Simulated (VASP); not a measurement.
Nb4CuSi: equation of state with PBE

The system is Nb4CuSi.

```xyz
12
Lattice="6.2312 0.0000 0.0000 0.0000 6.2312 0.0000 0.0000 0.0000 5.0792" Properties=species:S:1:pos:R:3 pbc="T T T"
Nb    5.2365    2.1414    0.0000
Nb    0.9947    4.0898    0.0000
Nb    4.0898    5.2365    0.0000
Nb    2.1414    0.9947    0.0000
Nb    0.9947    2.1414    2.5396
Nb    5.2365    4.0898    2.5396
Nb    2.1414    5.2365    2.5396
Nb    4.0898    0.9947    2.5396
Cu    0.0000    0.0000    3.8094
Cu    0.0000    0.0000    1.2698
Si    3.1156    3.1156    3.8094
Si    3.1156    3.1156    1.2698
```

The cell comes from a database or a generator and needn't be the stable form of this composition.

- Program: VASP 6.6.1
- Task: equation of state
- Functional: PBE
- Potentials or basis: VASP PAW PBE potentials, release 64 (Nb_sv, Cu, Si)
- Cutoff: 520 eV
- k mesh: 5 × 5 × 5
- Occupations: fermi-dirac, width 0.05 eV
- Spin: no spin polarisation
- Further INCAR settings: ALGO = Normal; EDIFF = 1e-07; NBANDS = 79

```yaml
Equilibrium_volume: 16.31 Å³/atom
Bulk_modulus_at_fixed_shape_and_positions: 183 GPa
Pressure_derivative_of_the_bulk_modulus: 4.2
```

Energy against volume, from the lowest point:
| volume (Å³/atom) | energy (meV/atom) |
| --- | --- |
| 15.449 | 28.22 |
| 15.777 | 10.14 |
| 16.106 | 1.03 |
| 16.435 | 0.00 |
| 16.763 | 6.25 |
| 17.092 | 19.05 |
| 17.421 | 37.77 |

All runs of the series together: 46 min on 1 thread of Intel(R) Xeon(R) Platinum 8488C (Sapphire Rapids), with other jobs on the host.

Caveat: the cell was scaled at fixed shape and fractional positions, which overstates the stiffness of a crystal with free parameters, most of all of layers and chains.
